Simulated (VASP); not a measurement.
Energy against volume of Pb (fcc). Calculation: RPBE GGA, VASP's PBE PAW potentials (set 64) (plane waves; VASP).

```tsv
V (Å³/atom)	E (eV/atom)
31.075	-3.14837
32.067	-3.16327
33.059	-3.16979
34.050	-3.16950
35.042	-3.16362
```

Q: Fit a third-order Birch-Murnaghan equation of state.

A: 
* **volume per atom**: 33.50 Å³/atom
* **bulk modulus**: 33.9 GPa
* **pressure derivative of the bulk modulus**: 5.89
* **lattice constant a**: 511.7 pm

Measured: bulk modulus 47.0 GPa at 0 K (computed value off by -27.8 %), as given by H. Levämäki et al., Physical Review B (2014), arXiv:1402.3671 [corrected for temperature and zero-point phonon effects]; a 4.902 Å at 0 K (computed value off by +4.4 %), as given by Gábor I. Csonka et al., Physical Review B (2009), arXiv:0903.4037 [low-temperature or extrapolated to 0 K; zero-point anharmonic expansion removed].

The compound is Pb in the fcc structure.
